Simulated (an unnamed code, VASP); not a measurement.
## TlS in two plane-wave programs

One calculation is typed for both programs; each brings its own data sets. How far apart do they land? The cell is taken from a series of runs on this material, whose earlier steps may have relaxed, scaled, displaced or heated it; both programs get it as it stands.

Calculated with the unnamed code; plane waves, with VASP 6.6.1 beside it; PBEsol.

## (1) The starting structure

Symmetry: I4/mmm, No. 139, tetragonal system. Conventional cell: a = 3.978 Å, b = 3.978 Å, c = 5.962 Å, α = 90.00°, β = 90.00°, γ = 90.00°. Tl has 6 S at 2.81 to 2.98 Å nearest. Nearest to S lie 6 Tl at 2.81 to 2.98 Å. Farther neighbours and most contacts between anions are not listed.

Structure file:

```xyz
2
Lattice="-1.9892 1.9890 2.9811 1.9892 -1.9890 2.9811 1.9892 1.9890 -2.9811" Properties=species:S:1:pos:R:3 pbc="T T T"
Tl    1.9892    0.0000    0.0000
S     0.0000    1.9890    0.0000
```

## (2) VASP: zone-centre phonons, PBEsol

Second derivatives magnify differences that forces hide, and they need a tight electronic threshold.

Lines of VASP's logs that name or quote its potential files are left out.

Input file INCAR:

```
SYSTEM = TlS
PREC = Accurate
ENCUT = 500
EDIFF = 1E-08
NELM = 120
ISMEAR = 1
SIGMA = 0.2
LREAL = .FALSE.
ALGO = Normal
GGA = PS
NBANDS = 15
LORBIT = 11
LWAVE = .FALSE.
LCHARG = .FALSE.
ISIF = 2
IBRION = 8
LASPH = .TRUE.
GGA_COMPAT = .FALSE.
KPAR = 2
```

Input file POSCAR:

```
TlS
1.0
   -1.9892345327      1.9890028937      2.9810554285
    1.9892345327     -1.9890028937      2.9810554285
    1.9892345327      1.9890028937     -2.9810554285
Tl S
1 1
Direct
    0.0000000000      0.5000000000      0.5000000000
    0.5000000000      0.0000000000      0.5000000000
```

Input file KPOINTS:

```
Automatic mesh
0
Gamma
14 14 14
0 0 0
```

The projector-augmented-wave data sets are Tl_d and S (PBE family, release 64).

Launch:

```
mpirun -np 2 vasp_std
```

Numbers of over 12 decimals in the logs are rounded to 6 here.

What it wrote:

```text
[banner, memory and clock lines left out]
running    2 mpi-ranks, on    1 nodes
 distrk:  each k-point on    1 cores,    2 groups
 distr:  one band on    1 cores,    1 groups

 POSCAR found type information on POSCAR TlS
 POSCAR found :  2 types and       2 ions
|                                                                             |
|               ----> ADVICE to this user running VASP <----                  |
|                                                                             |
|     You enforced a specific xc type in the INCAR file but a different       |
|     [... a line on the potential file left out ...]
|     I HOPE YOU KNOW WHAT YOU ARE DOING!                                     |
|                                                                             |

 LDA part: xc-table for (Slater+PW92), standard interpolation
 POSCAR, INCAR and KPOINTS ok, starting setup
 FFT: planning ... GRIDC
 FFT: planning ... GRID_SOFT
 FFT: planning ... GRID
 WAVECAR not read
 entering main loop
       N       E                     dE             d eps       ncg     rms          rms(c)
DAV:   1     0.848333948986E+02    0.84833E+02   -0.93217E+03 12960   0.109E+03
DAV:   2    -0.517253010975E+01   -0.90006E+02   -0.87446E+02 16305   0.234E+02
DAV:   3    -0.769160295547E+01   -0.25191E+01   -0.25103E+01 15031   0.361E+01
DAV:   4    -0.770860570445E+01   -0.17003E-01   -0.17001E-01 17222   0.343E+00
DAV:   5    -0.770884545103E+01   -0.23975E-03   -0.23974E-03 15794   0.381E-01    0.734E+00
DAV:   6    -0.745328098476E+01    0.25556E+00   -0.52231E-01 15682   0.584E+00    0.520E+00
DAV:   7    -0.744689679138E+01    0.63842E-02   -0.94912E-02 16165   0.210E+00    0.223E+00
DAV:   8    -0.744562079904E+01    0.12760E-02   -0.11240E-02 15787   0.898E-01    0.150E-01
DAV:   9    -0.744550534975E+01    0.11545E-03   -0.99743E-04 16375   0.289E-01    0.649E-02
DAV:  10    -0.744554216743E+01   -0.36818E-04   -0.11819E-04 15815   0.729E-02    0.354E-02
DAV:  11    -0.744555202565E+01   -0.98582E-05   -0.25386E-05 16466   0.413E-02    0.403E-03
DAV:  12    -0.744555229395E+01   -0.26830E-06   -0.18898E-06 16284   0.992E-03    0.356E-03
DAV:  13    -0.744555236466E+01   -0.70709E-07   -0.12142E-07 16767   0.220E-03    0.858E-04
DAV:  14    -0.744555237892E+01   -0.14260E-07   -0.20365E-08 13105   0.147E-03    0.243E-04
DAV:  15    -0.744555238823E+01   -0.93130E-08   -0.39484E-09 10025   0.474E-04
   1 F= -.74455524E+01 E0= -.74459114E+01  d E =0.107705E-02
 Linear response reoptimize wavefunctions to high precision
DAV:   1    -0.744555238783E+01    0.39472E-09   -0.34010E-10 11747   0.171E-04
DAV:   2    -0.744555238785E+01   -0.13188E-10   -0.53089E-11  8457   0.597E-05
 Linear response DOF=           6
 Linear response progress:
  Degree of freedom:   1/  6
       N       E                     dE             d eps       ncg     rms          rms(c)
RMM:   1    -0.336407456714E+00   -0.33641E+00   -0.21760E-01 20078   0.421E+00
RMM:   2    -0.336526774380E+00   -0.11932E-03   -0.32192E-03 19385   0.486E-01    0.910E-02
RMM:   3    -0.335990863501E+00    0.53591E-03   -0.54582E-05 22720   0.627E-02    0.540E-02
RMM:   4    -0.335326559183E+00    0.66430E-03   -0.19451E-05 22338   0.302E-02    0.568E-03
RMM:   5    -0.335345261957E+00   -0.18703E-04   -0.57881E-07 23110   0.497E-03    0.259E-03
RMM:   6    -0.335350874736E+00   -0.56128E-05   -0.16372E-07 22924   0.264E-03    0.663E-04
RMM:   7    -0.335353020703E+00   -0.21460E-05   -0.99193E-09 23864   0.578E-04    0.234E-04
RMM:   8    -0.335353951477E+00   -0.93077E-06   -0.41861E-09 23238   0.269E-04    0.481E-05
RMM:   9    -0.335353711909E+00    0.23957E-06   -0.36621E-09 24260   0.843E-05    0.110E-05
RMM:  10    -0.335353759292E+00   -0.47383E-07   -0.46131E-09 24275   0.387E-05    0.800E-06
RMM:  11    -0.335353677579E+00    0.81713E-07   -0.56243E-09 23996   0.299E-05    0.518E-07
RMM:  12    -0.335353682874E+00   -0.52955E-08   -0.56624E-09 19448   0.254E-05    0.444E-07
 first order change of Fermi-energy  -0.20729E-03
 force on displaced ion       1 direction 1 :  -2.509   0.000   0.000
 Linear response progress:
  Degree of freedom:   2/  6
       N       E                     dE             d eps       ncg     rms          rms(c)
RMM:   1    -0.336403137802E+00   -0.33640E+00   -0.21759E-01 20075   0.421E+00
RMM:   2    -0.336522915893E+00   -0.11978E-03   -0.32191E-03 19383   0.486E-01    0.910E-02
RMM:   3    -0.335987077610E+00    0.53584E-03   -0.54588E-05 22726   0.627E-02    0.540E-02
RMM:   4    -0.335322819131E+00    0.66426E-03   -0.19449E-05 22335   0.302E-02    0.568E-03
RMM:   5    -0.335341520514E+00   -0.18701E-04   -0.57741E-07 23118   0.497E-03    0.259E-03
RMM:   6    -0.335347141284E+00   -0.56208E-05   -0.16189E-07 22932   0.265E-03    0.663E-04
RMM:   7    -0.335349286359E+00   -0.21451E-05   -0.81394E-09 23866   0.579E-04    0.234E-04
RMM:   8    -0.335350218561E+00   -0.93220E-06   -0.11218E-09 23258   0.271E-04    0.480E-05
RMM:   9    -0.335349978400E+00    0.24016E-06   -0.54970E-10 24258   0.852E-05    0.110E-05
RMM:  10    -0.335350026342E+00   -0.47942E-07   -0.10608E-09 24240   0.396E-05    0.802E-06
RMM:  11    -0.335349944353E+00    0.81990E-07   -0.32681E-10 23928   0.309E-05    0.520E-07
RMM:  12    -0.335349949402E+00   -0.50489E-08    0.18905E-09 19681   0.265E-05    0.462E-07
 first order change of Fermi-energy  -0.86800E-04
 force on displaced ion       1 direction 2 :   0.000  -2.510  -0.000
 Linear response progress:
  Degree of freedom:   3/  6
       N       E                     dE             d eps       ncg     rms          rms(c)
RMM:   1    -0.336157635537E+00   -0.33616E+00   -0.22447E-01 20377   0.416E+00
RMM:   2    -0.336646913379E+00   -0.48928E-03   -0.30667E-03 19452   0.473E-01    0.571E-02
RMM:   3    -0.336168062678E+00    0.47885E-03   -0.49019E-05 22648   0.587E-02    0.336E-02
RMM:   4    -0.335572210335E+00    0.59585E-03   -0.14877E-05 22262   0.256E-02    0.440E-03
RMM:   5    -0.335585107046E+00   -0.12897E-04   -0.39137E-07 22625   0.404E-03    0.220E-03
RMM:   6    -0.335576073726E+00    0.90333E-05   -0.14218E-07 22482   0.258E-03    0.523E-04
RMM:   7    -0.335577775122E+00   -0.17014E-05   -0.87635E-09 23119   0.563E-04    0.138E-04
RMM:   8    -0.335578234803E+00   -0.45968E-06   -0.24913E-09 22955   0.188E-04    0.300E-05
RMM:   9    -0.335578020797E+00    0.21401E-06   -0.20468E-09 23469   0.695E-05    0.829E-06
RMM:  10    -0.335578117285E+00   -0.96488E-07   -0.19846E-09 24367   0.297E-05    0.779E-06
RMM:  11    -0.335578054609E+00    0.62676E-07   -0.20388E-09 23625   0.262E-05    0.385E-07
RMM:  12    -0.335578057995E+00   -0.33858E-08   -0.16608E-09 19241   0.210E-05    0.501E-07
 first order change of Fermi-energy   0.27016E-03
 force on displaced ion       1 direction 3 :  -0.000  -0.000  -0.587
 Linear response progress:
  Degree of freedom:   4/  6
       N       E                     dE             d eps       ncg     rms          rms(c)
RMM:   1    -0.107464259236E+00   -0.10746E+00    0.62890E-03 28491   0.173E+00
RMM:   2    -0.103625208004E+00    0.38391E-02   -0.33561E-03 19845   0.307E-01    0.102E-01
RMM:   3    -0.103925625469E+00   -0.30042E-03   -0.79705E-05 20307   0.502E-02    0.537E-02
RMM:   4    -0.104199785993E+00   -0.27416E-03   -0.22150E-05 20086   0.246E-02    0.923E-03
RMM:   5    -0.104204375859E+00   -0.45899E-05   -0.14599E-06 21002   0.845E-03    0.449E-03
RMM:   6    -0.104197172222E+00    0.72036E-05   -0.25677E-08 21175   0.108E-03    0.264E-03
RMM:   7    -0.104199001639E+00   -0.18294E-05   -0.17953E-08 20937   0.949E-04    0.153E-04
RMM:   8    -0.104197280044E+00    0.17216E-05    0.24252E-09 21170   0.214E-04    0.791E-05
RMM:   9    -0.104197789711E+00   -0.50967E-06    0.44078E-09 21155   0.864E-05    0.361E-05
RMM:  10    -0.104197754440E+00    0.35271E-07    0.18773E-08 22525   0.241E-05    0.783E-06
RMM:  11    -0.104197702218E+00    0.52222E-07   -0.83838E-09 19555   0.188E-05    0.128E-06
RMM:  12    -0.104197713693E+00   -0.11475E-07   -0.25720E-08 15413   0.139E-05    0.296E-07
RMM:  13    -0.104197714977E+00   -0.12836E-08   -0.76609E-09 10757   0.135E-05    0.647E-08
 first order change of Fermi-energy   0.66812E-03
 force on displaced ion       2 direction 1 :  -2.521   0.000   0.000
 Linear response progress:
  Degree of freedom:   5/  6
       N       E                     dE             d eps       ncg     rms          rms(c)
RMM:   1    -0.107461254001E+00   -0.10746E+00    0.62812E-03 28487   0.173E+00
RMM:   2    -0.103622794217E+00    0.38385E-02   -0.33574E-03 19851   0.307E-01    0.102E-01
RMM:   3    -0.103923091506E+00   -0.30030E-03   -0.79702E-05 20312   0.502E-02    0.536E-02
RMM:   4    -0.104197247826E+00   -0.27416E-03   -0.22164E-05 20083   0.246E-02    0.923E-03
RMM:   5    -0.104201845659E+00   -0.45978E-05   -0.14669E-06 21006   0.844E-03    0.449E-03
RMM:   6    -0.104194632963E+00    0.72127E-05   -0.34015E-08 21182   0.108E-03    0.264E-03
RMM:   7    -0.104196465003E+00   -0.18320E-05   -0.27159E-08 20946   0.950E-04    0.153E-04
RMM:   8    -0.104194740188E+00    0.17248E-05   -0.62442E-09 21161   0.215E-04    0.790E-05
RMM:   9    -0.104195251880E+00   -0.51169E-06   -0.56341E-09 21189   0.872E-05    0.360E-05
RMM:  10    -0.104195216754E+00    0.35126E-07   -0.37845E-09 22506   0.248E-05    0.784E-06
RMM:  11    -0.104195164105E+00    0.52649E-07   -0.17402E-08 19538   0.195E-05    0.128E-06
RMM:  12    -0.104195175431E+00   -0.11327E-07   -0.36122E-08 15405   0.147E-05    0.288E-07
RMM:  13    -0.104195176315E+00   -0.88315E-09   -0.13972E-08 10648   0.142E-05    0.594E-08
 first order change of Fermi-energy   0.17200E-03
 force on displaced ion       2 direction 2 :  -0.000  -2.521   0.000
 Linear response progress:
  Degree of freedom:   6/  6
       N       E                     dE             d eps       ncg     rms          rms(c)
RMM:   1    -0.108211985291E+00   -0.10821E+00    0.78221E-04 27892   0.169E+00
RMM:   2    -0.105124379734E+00    0.30876E-02   -0.35579E-03 19933   0.304E-01    0.807E-02
RMM:   3    -0.105311516970E+00   -0.18714E-03   -0.62608E-05 20373   0.487E-02    0.411E-02
RMM:   4    -0.105572434961E+00   -0.26092E-03   -0.17461E-05 20601   0.276E-02    0.724E-03
RMM:   5    -0.105599834332E+00   -0.27399E-04   -0.64785E-07 20981   0.574E-03    0.493E-03
RMM:   6    -0.105591440907E+00    0.83934E-05   -0.34154E-08 20947   0.985E-04    0.185E-03
RMM:   7    -0.105592843112E+00   -0.14022E-05   -0.12186E-08 20351   0.545E-04    0.226E-04
RMM:   8    -0.105592004970E+00    0.83814E-06    0.43137E-10 21497   0.145E-04    0.783E-05
RMM:   9    -0.105592078155E+00   -0.73185E-07    0.11337E-08 22125   0.428E-05    0.192E-05
RMM:  10    -0.105592144425E+00   -0.66271E-07    0.71166E-09 21917   0.220E-05    0.512E-06
RMM:  11    -0.105592122075E+00    0.22350E-07    0.29003E-08 19580   0.153E-05    0.572E-07
RMM:  12    -0.105592117752E+00    0.43231E-08   -0.11209E-08 13937   0.135E-05    0.258E-07
 first order change of Fermi-energy  -0.86538E-03
 force on displaced ion       2 direction 3 :   0.000   0.000  -0.602
 Linear response finished
```

Hardware: 2 MPI ranks of Intel Xeon 6975P-C (Granite Rapids), shared host.

Parts of OUTCAR (step 2):

```text
ion  position               nearest neighbor table
   1  0.000  0.500  0.500-   2 2.81   2 2.81   2 2.81   2 2.81   2 2.98   2 2.98
   2  0.500  0.000  0.500-   1 2.81   1 2.81   1 2.81   1 2.81   1 2.98   1 2.98

  LATTYP: Found a body centered orthorhombic cell.
 ALAT       =     3.9780057874
 B/A-ratio  =     1.0001164599
 C/A-ratio  =     1.4987687740

 Subroutine GETGRP returns: Found  8 space group operations
 (whereof  8 operations were pure point group operations)

The static configuration has the point symmetry D_2h.

 Found    428 irreducible k-points:

   k-points           NKPTS =    428   k-points in BZ     NKDIM =    428   number of bands    NBANDS=     15

   dimension x,y,z NGX =    30 NGY =   30 NGZ =   30
   dimension x,y,z NGXF=    60 NGYF=   60 NGZF=   60

   ENCUT  =  500.0 eV  36.75 Ry    6.06 a.u.   7.47  7.47  7.47*2*pi/ulx,y,z

   NELECT =      19.0000    total number of electrons

 k-points in reciprocal lattice and weights: Automatic mesh
   0.00000000  0.00000000  0.00000000       0.000
   0.07142857  0.00000000  0.00000000       0.001
   0.14285714  0.00000000 -0.00000000       0.001
   0.21428571  0.00000000 -0.00000000       0.001
   0.28571429 -0.00000000  0.00000000       0.001
   0.35714286  0.00000000 -0.00000000       0.001
   0.42857143  0.00000000 -0.00000000       0.001
   0.50000000  0.00000000  0.00000000       0.001
  -0.00000000  0.07142857  0.00000000       0.001
[...]
-0.42857143 -0.42857143  0.42857143       0.001
   0.50000000  0.50000000  0.50000000       0.000

 average (electrostatic) potential at core
       1 -83.1637       2 -85.8428

  Total       -0.0166691     -0.0150496     -0.0091737      0.0000000      0.0000000      0.0000000
  in kB       -0.5660732     -0.5110757     -0.3115319      0.0000000      0.0000000      0.0000000
  external PRESSURE =      -0.4628936 kB  Pullay stress =       0.0000000 kB

  energy-cutoff  :      500.00
  volume of cell :       47.18
      direct lattice vectors                 reciprocal lattice vectors
    -1.989234533  1.989002894  2.981055428     0.000000000  0.251382239  0.167725831
     1.989234533 -1.989002894  2.981055428     0.251352966  0.000000000  0.167725831
     1.989234533  1.989002894 -2.981055428     0.251352966  0.251382239  0.000000000

 POSITION                                       TOTAL-FORCE (eV/Angst)
 -----------------------------------------------------------------------------------
      1.98923      0.00000      0.00000         0.000000      0.000000      0.000000
      0.00000      1.98900      0.00000        -0.000000     -0.000000     -0.000000
 -----------------------------------------------------------------------------------
    total drift:                                0.000000     -0.000000      0.000000

 Eigenvectors and eigenvalues of the dynamical matrix
 ----------------------------------------------------

   1 f  =    4.713693 THz    29.617006 2PiTHz  157.231873 cm-1    19.494259 meV
             X         Y         Z           dx          dy          dz
      1.989235  0.000000  0.000000     0.000000    0.367509    0.000000
      0.000000  1.989003  0.000000     0.000000   -0.930020    0.000000

   2 f  =    4.713597 THz    29.616402 2PiTHz  157.228665 cm-1    19.493861 meV
             X         Y         Z           dx          dy          dz
      1.989235  0.000000  0.000000    -0.367500    0.000000    0.000000
      0.000000  1.989003  0.000000     0.930024    0.000000    0.000000

   3 f  =    2.299479 THz    14.448053 2PiTHz   76.702367 cm-1     9.509877 meV
             X         Y         Z           dx          dy          dz
      1.989235  0.000000  0.000000     0.000000    0.000000   -0.364260
      0.000000  1.989003  0.000000     0.000000    0.000000    0.931297

   4 f/i=    0.003812 THz     0.023954 2PiTHz    0.127170 cm-1     0.015767 meV
             X         Y         Z           dx          dy          dz
      1.989235  0.000000  0.000000     0.000000   -0.930020    0.000000
      0.000000  1.989003  0.000000     0.000000   -0.367509    0.000000

   5 f/i=    0.003863 THz     0.024269 2PiTHz    0.128840 cm-1     0.015974 meV
             X         Y         Z           dx          dy          dz
      1.989235  0.000000  0.000000     0.930024    0.000000    0.000000
      0.000000  1.989003  0.000000     0.367500    0.000000    0.000000

   6 f/i=    0.009889 THz     0.062133 2PiTHz    0.329855 cm-1     0.040897 meV
             X         Y         Z           dx          dy          dz
      1.989235  0.000000  0.000000     0.000000    0.000000    0.931297
      0.000000  1.989003  0.000000     0.000000    0.000000    0.364260

 ELASTIC MODULI CONTR FROM IONIC RELAXATION (kBar)
 Direction    XX          YY          ZZ          XY          YZ          ZX
 --------------------------------------------------------------------------------
 XX           0.0000      0.0000      0.0000      0.0000      0.0000      0.0000
 YY           0.0000      0.0000      0.0000      0.0000      0.0000      0.0000
 ZZ           0.0000      0.0000      0.0000      0.0000      0.0000      0.0000
 XY           0.0000      0.0000      0.0000      0.0000      0.0000      0.0000
 YZ           0.0000      0.0000      0.0000      0.0000      0.0000      0.0000
 ZX           0.0000      0.0000      0.0000      0.0000      0.0000      0.0000
 --------------------------------------------------------------------------------
```

(Continued in part 2 of 2.)

[Lines on the potential files, build, host, timing and source positions are cut from VASP's logs without a mark.]

[Logs are printed without paths, hosts, clocks, repeated set-up lines and the standing remarks that a program may print on its own settings, such as how far it seeks lower states.]

[Hosts, paths, dates, database ids (printed as entryN), source tags and the programs' standing remarks are cut or masked in the printed files.]

[VASP runs that did not converge can be left out without a line of their own.]
